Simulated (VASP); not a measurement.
# Li2NiSnO4 (I-4m2) in VASP: electric field gradients with r2SCAN

Aim: the electric field gradients of Li2NiSnO4 with r2SCAN.

Program: VASP 6.6.1. These are calculated values, not measurements. Logs are shortened: lines on timing, memory, paths and dates and some standing lists are left out, and cuts for length are marked.

## Step 1: The cell of the first run

Symmetry: I-4m2, No. 119, tetragonal system. The conventional cell has a = 4.234 Å, b = 4.234 Å, c = 8.897 Å, α = 90.00°, β = 90.00°, γ = 90.00°. Within 2.7 Å of Sn (site symmetry -4m2) lie 6 O at 2.02 to 2.12 Å. Within 2.8 Å of Ni (site symmetry -4m2) lie 6 O at 2.11 to 2.13 Å. Within 3.4 Å of O (site symmetry 2mm) lie 1 Ni at 2.11 Å and 2 Sn at 2.12 Å and 3 Li at 2.12 to 2.34 Å and 12 O at 2.84 to 3.31 Å. O (site symmetry 2mm) has 1 Ni at 2.11 Å and 3 Li at 2.12 to 2.34 Å and 2 Sn at 2.12 Å and 12 O at 2.84 to 3.31 Å within 3.4 Å. Within 2.7 Å of O (site symmetry 2mm) lie 1 Sn at 2.02 Å and 3 Li at 2.13 to 2.43 Å and 2 Ni at 2.13 Å. Within 2.7 Å of O (site symmetry 2mm) lie 1 Sn at 2.02 Å and 3 Li at 2.13 to 2.43 Å and 2 Ni at 2.13 Å. Within 2.8 Å of Li (site symmetry -4m2) lie 6 O at 2.13 to 2.34 Å. Within 2.8 Å of Li (site symmetry -4m2) lie 6 O at 2.12 to 2.43 Å.

## Step 2: Electric field gradients, r2SCAN, collinear spin, ferromagnetic start

File POSCAR:

```
Li2NiSnO4
1.0
    8.4685621400      0.0000000000      0.0000000000
    0.0000000000      4.2342810700      0.0000000000
   -2.1171405300     -2.1171405300      4.4483608100
Sn Ni O Li
2 2 8 4
Direct
    0.3750004713      0.2500007602      0.5000015204
    0.8750004713      0.2500007602      0.5000015204
   -0.0000003699     -0.0000003336     -0.0000006673
    0.4999996301     -0.0000003336     -0.0000006673
    0.3816628994      0.7633256066      0.5266512133
    0.8816628994      0.7633256066      0.5266512133
    0.1183371774      0.2366742052      0.4733484103
    0.6183371774      0.2366742052      0.4733484103
    0.4883441375      0.4766881271      0.9533762542
    0.9883441375      0.4766881271      0.9533762542
    0.2616560769      0.0233127277      0.0466254554
    0.7616560769      0.0233127277      0.0466254554
    0.2500002425      0.5000005704      0.0000011407
    0.7500002425      0.5000005704      0.0000011407
    0.1249993647      0.7499983365      0.4999966730
    0.6249993647      0.7499983365      0.4999966730
```

File INCAR.step1:

```
  PREC = Accurate
  ENCUT = 520
  ISMEAR = -1
  SIGMA = 0.02
  LREAL = Auto
  LASPH = True
  NELM = 150
  ISPIN = 2
  MAGMOM = 0 0 2 2 0 0 0 0 0 0 0 0 0 0 0 0
  LMAXMIX = 4
  NBANDS = 72
  GGA = PE
  ALGO = Normal
  EDIFF = 1E-4
  LWAVE = True
  LCHARG = False
  KPAR = 4
```

File INCAR.step2:

```
  PREC = Accurate
  ENCUT = 520
  EDIFF = 1E-8
  ISMEAR = -1
  SIGMA = 0.02
  LREAL = Auto
  LASPH = True
  NELM = 150
  ALGO = Normal
  ISIF = 2
  LWAVE = False
  LCHARG = False
  ISPIN = 2
  MAGMOM = 0 0 2 2 0 0 0 0 0 0 0 0 0 0 0 0
  LORBIT = 11
  LMAXMIX = 4
  METAGGA = R2SCAN
  LMIXTAU = True
  LEFG = True
  NBANDS = 72
  ISTART = 1
  KPAR = 4
```

File KPOINTS:

```
regular mesh
0
Gamma
  3 6 6
```

Potentials or basis: VASP PAW PBE potentials, release 64 (Sn_d, Ni, O, Li_sv).

Started as:

```sh
$ cat potpaw_PBE.64/Sn_d/POTCAR potpaw_PBE.64/Ni/POTCAR potpaw_PBE.64/O/POTCAR potpaw_PBE.64/Li_sv/POTCAR > POTCAR
$ cp INCAR.step1 INCAR
$ mpirun -np 4 vasp_std > vasp.out
$ cp INCAR.step2 INCAR
$ mpirun -np 4 vasp_std > vasp.out
```

OUTCAR:

```text
PREC = Accurate
   ENCUT = 520
   EDIFF = 1E-8
   ISMEAR = -1
   LREAL = Auto
   LASPH = True
   NELM = 150
   ISIF = 2
   ISPIN = 2
   LORBIT = 11
   METAGGA = R2SCAN
   ISTART = 1

 ion  position               nearest neighbor table
   1  0.375  0.250  0.500-   9 2.02  11 2.02   5 2.12   5 2.12   8 2.12   7 2.12  15 2.99  15 2.99
                            16 2.99  16 2.99   4 3.07   4 3.07  14 3.07  13 3.07  13 3.07  13 3.07
   2  0.875  0.250  0.500-  10 2.02  12 2.02   6 2.12   6 2.12   7 2.12   8 2.12  16 2.99  16 2.99
                            15 2.99  15 2.99   3 3.07   3 3.07  13 3.07  14 3.07  14 3.07  14 3.07
   3  1.000  1.000  1.000-   6 2.11   7 2.11  10 2.13  10 2.13  11 2.13  12 2.13   2 3.07   2 3.07
                             2 3.07   1 3.07
   4  0.500  1.000  1.000-   5 2.11   8 2.11   9 2.13   9 2.13  12 2.13  11 2.13   1 3.07   1 3.07
                             1 3.07   2 3.07
   5  0.382  0.763  0.527-   4 2.11   1 2.12   1 2.12  15 2.12  16 2.12
   6  0.882  0.763  0.527-   3 2.11   2 2.12   2 2.12  16 2.12  15 2.12
   7  0.118  0.237  0.473-   3 2.11  15 2.12  15 2.12   2 2.12   1 2.12
   8  0.618  0.237  0.473-   4 2.11  16 2.12  16 2.12   1 2.12   2 2.12
   9  0.488  0.477  0.953-   1 2.02  14 2.13   4 2.13   4 2.13  13 2.13
  10  0.988  0.477  0.953-   2 2.02  13 2.13   3 2.13   3 2.13  14 2.13
  11  0.262  0.023  0.047-   1 2.02  13 2.13  13 2.13   3 2.13   4 2.13
  12  0.762  0.023  0.047-   2 2.02  14 2.13  14 2.13   4 2.13   3 2.13
  13  0.250  0.500  0.000-  10 2.13  11 2.13  11 2.13   9 2.13   2 3.07   1 3.07   1 3.07   1 3.07

  14  0.750  0.500  0.000-   9 2.13  12 2.13  12 2.13  10 2.13   1 3.07   2 3.07   2 3.07   2 3.07

  15  0.125  0.750  0.500-   7 2.12   7 2.12   5 2.12   6 2.12   1 2.99   1 2.99   2 2.99   2 2.99

  16  0.625  0.750  0.500-   8 2.12   8 2.12   6 2.12   5 2.12   2 2.99   2 2.99   1 2.99   1 2.99

  LATTYP: Found a base centered monoclinic cell.
 ALAT       =     9.8529585242
 B/A-ratio  =     0.4297471729
 C/A-ratio  =     0.8594943457
 COS(beta)  =    -0.4297471718

  Lattice vectors:

 A1 = (   2.1171405300,   2.1171405300,  -4.4483608100)
 A2 = (   2.1171405300,  -2.1171405400,  -4.4483608100)
 A3 = (  -8.4685621400,   0.0000000000,   0.0000000000)

Analysis of symmetry for initial positions (statically):
=====================================================================
 Subroutine PRICEL returns following result:

  LATTYP: Found a body centered tetragonal cell.
 ALAT       =     4.2342810700
 C/A-ratio  =     2.1011173970
[... 12 lines left out ...]
 Subroutine GETGRP returns: Found  2 space group operations
 (whereof  2 operations were pure point group operations)
 out of a pool of  4 trial point group operations.

The static configuration has the point symmetry C_1h.

Analysis of symmetry for dynamics (positions and initial velocities):
=====================================================================
 Subroutine PRICEL returns following result:

  LATTYP: Found a body centered tetragonal cell.
 ALAT       =     4.2342810700
 C/A-ratio  =     2.1011173970
[... 12 lines left out ...]
 Subroutine GETGRP returns: Found  2 space group operations
 (whereof  2 operations were pure point group operations)
 out of a pool of  4 trial point group operations.

The dynamic configuration has the point symmetry C_1h.

Analysis of structural, dynamic, and magnetic symmetry:
=====================================================================
 Subroutine PRICEL returns following result:

  LATTYP: Found a body centered tetragonal cell.
 ALAT       =     4.2342810700
 C/A-ratio  =     2.1011173970
[... 12 lines left out ...]
 Subroutine GETGRP returns: Found  2 space group operations
 (whereof  2 operations were pure point group operations)
 out of a pool of  4 trial point group operations.

The overall configuration has the point symmetry C_1h.

 Subroutine INISYM returns: Found  2 space group operations
 (whereof  2 operations are pure point group operations),
 and found     2 'primitive' translations

----------------------------------------------------------------------------------------

                                     Primitive cell

  volume of cell :      79.7553

  direct lattice vectors                    reciprocal lattice vectors
     2.117140530 -2.117140540 -4.448360810     0.236167600  0.000000000 -0.112400955
    -2.117140540  2.117140530 -4.448360810     0.000000000  0.236167600 -0.112400955
     2.117140540  2.117140540  4.448360810     0.236167600  0.236167600 -0.000000001

  length of vectors
     5.362134089  5.362134089  5.362134093     0.261551353  0.261551353  0.333991424

  position of ions in fractional coordinates (direct lattice)
     0.249999422  0.749999240  0.500000182
     0.999999927  0.000000334  0.999999594
     0.236674585  0.236674393  0.000000192
     0.763325945  0.763325795  0.000000150
     0.023312021  0.523311873  0.500000148
     0.476686698  0.976687272  0.499999426
     0.499999344  0.499999430  0.999999915
     0.750002056  0.250001664  0.500000393

[... 135 lines left out ...]
 maximum number of plane-waves:      4332
   NGX = 31   NGY = 15   NGZ = 19

 number of electron     108.0000029 magnetization       4.0000002

 Free energy of the ion-electron system (eV)
  ---------------------------------------------------
  ext. energy  EPLUGINS =         0.00000000
  ---------------------------------------------------
  free energy    TOTEN  =      -159.97568924 eV

  energy without entropy =     -159.97568924  energy(sigma->0) =     -159.97568924

 E-fermi :   6.3128     XC(G=0): -11.7929

 val. band max:        5.7199444759   @ k =   0.0000   0.5000   0.1667
 cond. band min:       7.1707082548   @ k =   0.0000   0.0000   0.0000
 fundamental gap:      1.4507637788
 Fermi energy:         6.3128119817

 spin component 1

 k-point     1 :       0.0000    0.0000    0.0000
  band No.  band energies     occupation
      1     -40.5591      1.00000
      2     -40.5587      1.00000
      3     -40.0758      1.00000
      4     -40.0755      1.00000
      5     -16.9946      1.00000
      6     -16.9334      1.00000
[... 1645 lines left out ...]
     65      13.9111      0.00000
     66      14.8761      0.00000

 [... further k-points ...]

 spin component 2

 k-point     1 :       0.0000    0.0000    0.0000
  band No.  band energies     occupation
      1     -40.5597      1.00000
      2     -40.5593      1.00000
      3     -40.0751      1.00000
      4     -40.0749      1.00000
      5     -16.9780      1.00000
      6     -16.9141      1.00000
[... 1645 lines left out ...]
     65      14.0921      0.00000
     66      14.9497      0.00000

 [... further k-points ...]

 [bands above 66 left out]

------------------------ aborting loop because EDIFF is reached ----------------------------------------

  FORCE on cell =-STRESS in cart. coord.  units (eV):
  Direction    XX          YY          ZZ          XY          YZ          ZX
  --------------------------------------------------------------------------------------
  -------------------------------------------------------------------------------------
  Total       -5.7090416     -5.7090705     -3.4899033      0.0000000     -0.0000000      0.0843412
  in kB      -57.3435300    -57.3438205    -35.0537597      0.0000000     -0.0000000      0.8471514
  external PRESSURE =     -49.9137034 kB  Pullay stress =       0.0000000 kB

 VOLUME and BASIS-vectors are now :
 -----------------------------------------------------------------------------
  energy-cutoff  :      520.00
  volume of cell :      159.51
      direct lattice vectors                 reciprocal lattice vectors
     8.468562140  0.000000000  0.000000000     0.118083800  0.000000000  0.056200477
     0.000000000  4.234281070  0.000000000     0.000000000  0.236167600  0.112400954
    -2.117140530 -2.117140530  4.448360810     0.000000000  0.000000000  0.224801909

 POSITION                                       TOTAL-FORCE (eV/Angst)
 -----------------------------------------------------------------------------------
      2.11714      0.00000      2.22419         0.000678     -0.000000     -0.000160
      6.35142      0.00000      2.22419         0.000678     -0.000000     -0.000160
      6.35142      2.11714      4.44836         0.001384      0.000000      0.000072
      2.11714      2.11714      4.44836         0.001384      0.000000      0.000072
      2.11714      2.11714      2.34273        -0.000622     -0.000000     -0.003392
      6.35142      2.11714      2.34273        -0.000622     -0.000000     -0.003392
[... 8 lines left out ...]
      0.00000      2.11714      2.22417         0.004493      0.000000      0.000104
      4.23428      2.11714      2.22417         0.004493      0.000000      0.000104
 -----------------------------------------------------------------------------------
    total drift:                               -0.000812      0.000273      0.000039

  FREE ENERGIE OF THE ION-ELECTRON SYSTEM (eV)
  ---------------------------------------------------
  free  energy   TOTEN  =      -159.9756892391 eV

  energy  without entropy=     -159.9756892391  energy(sigma->0) =     -159.97568924

 Electric field gradients (V/A^2)
---------------------------------------------------------------------
 ion       V_xx      V_yy      V_zz      V_xy      V_xz      V_yz
---------------------------------------------------------------------
   1      81.579    81.580  -163.159    -0.000    -0.004    -0.001
   2      81.579    81.580  -163.159    -0.000    -0.004    -0.001
   3       2.866     2.863    -5.729     0.001    -0.022    -0.003
   4       2.866     2.863    -5.729     0.001    -0.022    -0.003
   5     -60.706    74.941   -14.235     0.001    -0.026    -0.002
   6     -60.706    74.941   -14.235     0.001    -0.026    -0.002
[... 8 lines left out ...]
  15      -0.213    -0.213     0.427     0.000    -0.011    -0.005
  16      -0.213    -0.213     0.427     0.000    -0.011    -0.005
---------------------------------------------------------------------

 Electric field gradients after diagonalization (V/A^2)
 (convention: |V_zz| > |V_xx| > |V_yy|)
----------------------------------------------------------------------
 ion       V_xx      V_yy      V_zz     asymmetry (V_yy - V_xx)/ V_zz
----------------------------------------------------------------------
   1      81.580    81.579  -163.159       0.000
   2      81.580    81.579  -163.159       0.000
   3       2.866     2.862    -5.729       0.001
   4       2.866     2.862    -5.729       0.001
   5     -60.706   -14.235    74.941       0.620
   6     -60.706   -14.235    74.941       0.620
[... 8 lines left out ...]
  15      -0.214    -0.213     0.427       0.002
  16      -0.214    -0.213     0.427       0.002
----------------------------------------------------------------------

           NMR quadrupolar parameters

 Cq : quadrupolar parameter    Cq=e*Q*V_zz/h
 eta: asymmetry parameters     (V_yy - V_xx)/ V_zz
 Q  : nuclear electric quadrupole moment in mb (millibarn)
----------------------------------------------------------------------
 ion       Cq(MHz)       eta       Q (mb)
----------------------------------------------------------------------
   1      -0.395       0.000       1.000
   2      -0.395       0.000       1.000
   3      -0.014       0.001       1.000
   4      -0.014       0.001       1.000
   5       0.181       0.620       1.000
   6       0.181       0.620       1.000
[... 8 lines left out ...]
  15       0.001       0.002       1.000
  16       0.001       0.002       1.000
----------------------------------------------------------------------

 total charge

# of ion       s       p       d       tot
------------------------------------------
    1        0.872   1.097  10.371  12.340
    2        0.872   1.097  10.371  12.340
    3        0.326   0.396   8.134   8.856
    4        0.326   0.396   8.134   8.856
    5        1.558   3.511   0.000   5.069
    6        1.558   3.511   0.000   5.069
[... 8 lines left out ...]
   15        2.012   0.015   0.000   2.027
   16        2.012   0.015   0.000   2.027
--------------------------------------------------
tot         22.911  31.019  37.011  90.941

 magnetization (x)

# of ion       s       p       d       tot
------------------------------------------
    1       -0.004  -0.001  -0.001  -0.006
    2       -0.004  -0.001  -0.001  -0.006
    3        0.010   0.009   1.671   1.690
    4        0.010   0.009   1.671   1.690
    5        0.004   0.046   0.000   0.050
    6        0.004   0.046   0.000   0.050
[... 8 lines left out ...]
   15       -0.000  -0.000   0.000  -0.000
   16       -0.000  -0.000   0.000  -0.000
--------------------------------------------------
tot          0.066   0.525   3.339   3.931
```

Wall time 13 min (4 MPI ranks of Intel Xeon 6975P-C (Granite Rapids), shared host); peak memory 0.7 GiB.

What came out:

- Free energy: -159.9757 eV
- Largest force: 0.111 eV/Å
- Band gap on the k mesh: 1.45 eV
- Net moment: 4.00 μB per cell
- Site moments: Sn -0.01; Ni +1.69; O +0.05, +0.09 (each value once); Li +0.00, -0.00 (each value once) μB
- Largest electric field gradient by atom: Sn -163.2; Ni -5.7; O +74.9, -74.5 (each value once); Li +1.4, +0.4 (each value once) V/Å²
- Valence electrons inside the program's atomic spheres: Sn 12.34; Ni 8.86; O 5.07, 5.04 (each value once); Li 2.03

Forces on the atoms (eV/Å):
```
Sn   0.001  0.000  0.000
Sn   0.001  0.000  0.000
Ni   0.001  0.000  0.000
Ni   0.001  0.000  0.000
O   -0.001  0.000 -0.003
O   -0.001  0.000 -0.003
O    0.000  0.000  0.003
O    0.000  0.000  0.003
O    0.002  0.000  0.111
O    0.002  0.000  0.111
O   -0.002  0.000 -0.111
O   -0.002  0.000 -0.111
Li  -0.007  0.000  0.000
Li  -0.007  0.000  0.000
Li   0.004  0.000  0.000
Li   0.004  0.000  0.000
```

Levels at points of the mesh, in eV from the valence-band top:
Spin up:
```csv
k point,band 54,band 55,band 56,band 57,band 58,band 59
"(0.00, 0.00, 0.00)",-1.82,-1.54,-0.59,1.45,4.41,6.13
"(0.00, 0.50, 0.00)",-0.60,-0.59,-0.01,4.41,5.25,6.01
"(0.00, 0.00, 0.50)",-1.79,-1.54,-0.59,2.56,4.41,6.25
```
Spin down:
```csv
k point,band 49,band 50,band 51,band 52,band 53,band 54,band 55,band 56
"(0.00, 0.00, 0.00)",-1.13,-1.13,-1.10,-0.83,1.48,1.61,1.79,2.16
"(0.00, 0.50, 0.00)",-1.09,-0.87,-0.83,-0.62,1.79,2.71,2.80,3.31
"(0.00, 0.00, 0.50)",-1.10,-1.09,-1.09,-0.83,1.51,1.79,1.90,2.70
```

Electric field gradients, principal values (V/Å²):
```csv
atom,least,middle,greatest (by size)
1 Sn,81.579,81.580,-163.159
2 Sn,81.579,81.580,-163.159
3 Ni,2.862,2.866,-5.729
4 Ni,2.862,2.866,-5.729
5 O,-14.235,-60.706,74.941
6 O,-14.235,-60.706,74.941
7 O,-14.236,-60.706,74.942
8 O,-14.236,-60.706,74.942
9 O,17.376,57.125,-74.501
10 O,17.376,57.125,-74.501
11 O,17.372,57.127,-74.499
12 O,17.372,57.127,-74.499
13 Li,-0.718,-0.719,1.437
14 Li,-0.718,-0.719,1.437
15 Li,-0.213,-0.214,0.427
16 Li,-0.213,-0.214,0.427
```

Caveat: the cutoff is under 1.25 times the usual one of these potentials, so pressure, stress and relaxed cells hold a basis-set (Pulay) error; without QUAD_EFG the Cq values of the log hold for a quadrupole moment of 1 mb, not for the nuclei; the PAW data sets were made with another functional, which shifts forces and pressure a little; spin-orbit coupling is left out, which moves the levels of the heavy elements. A k mesh can miss the band edges.
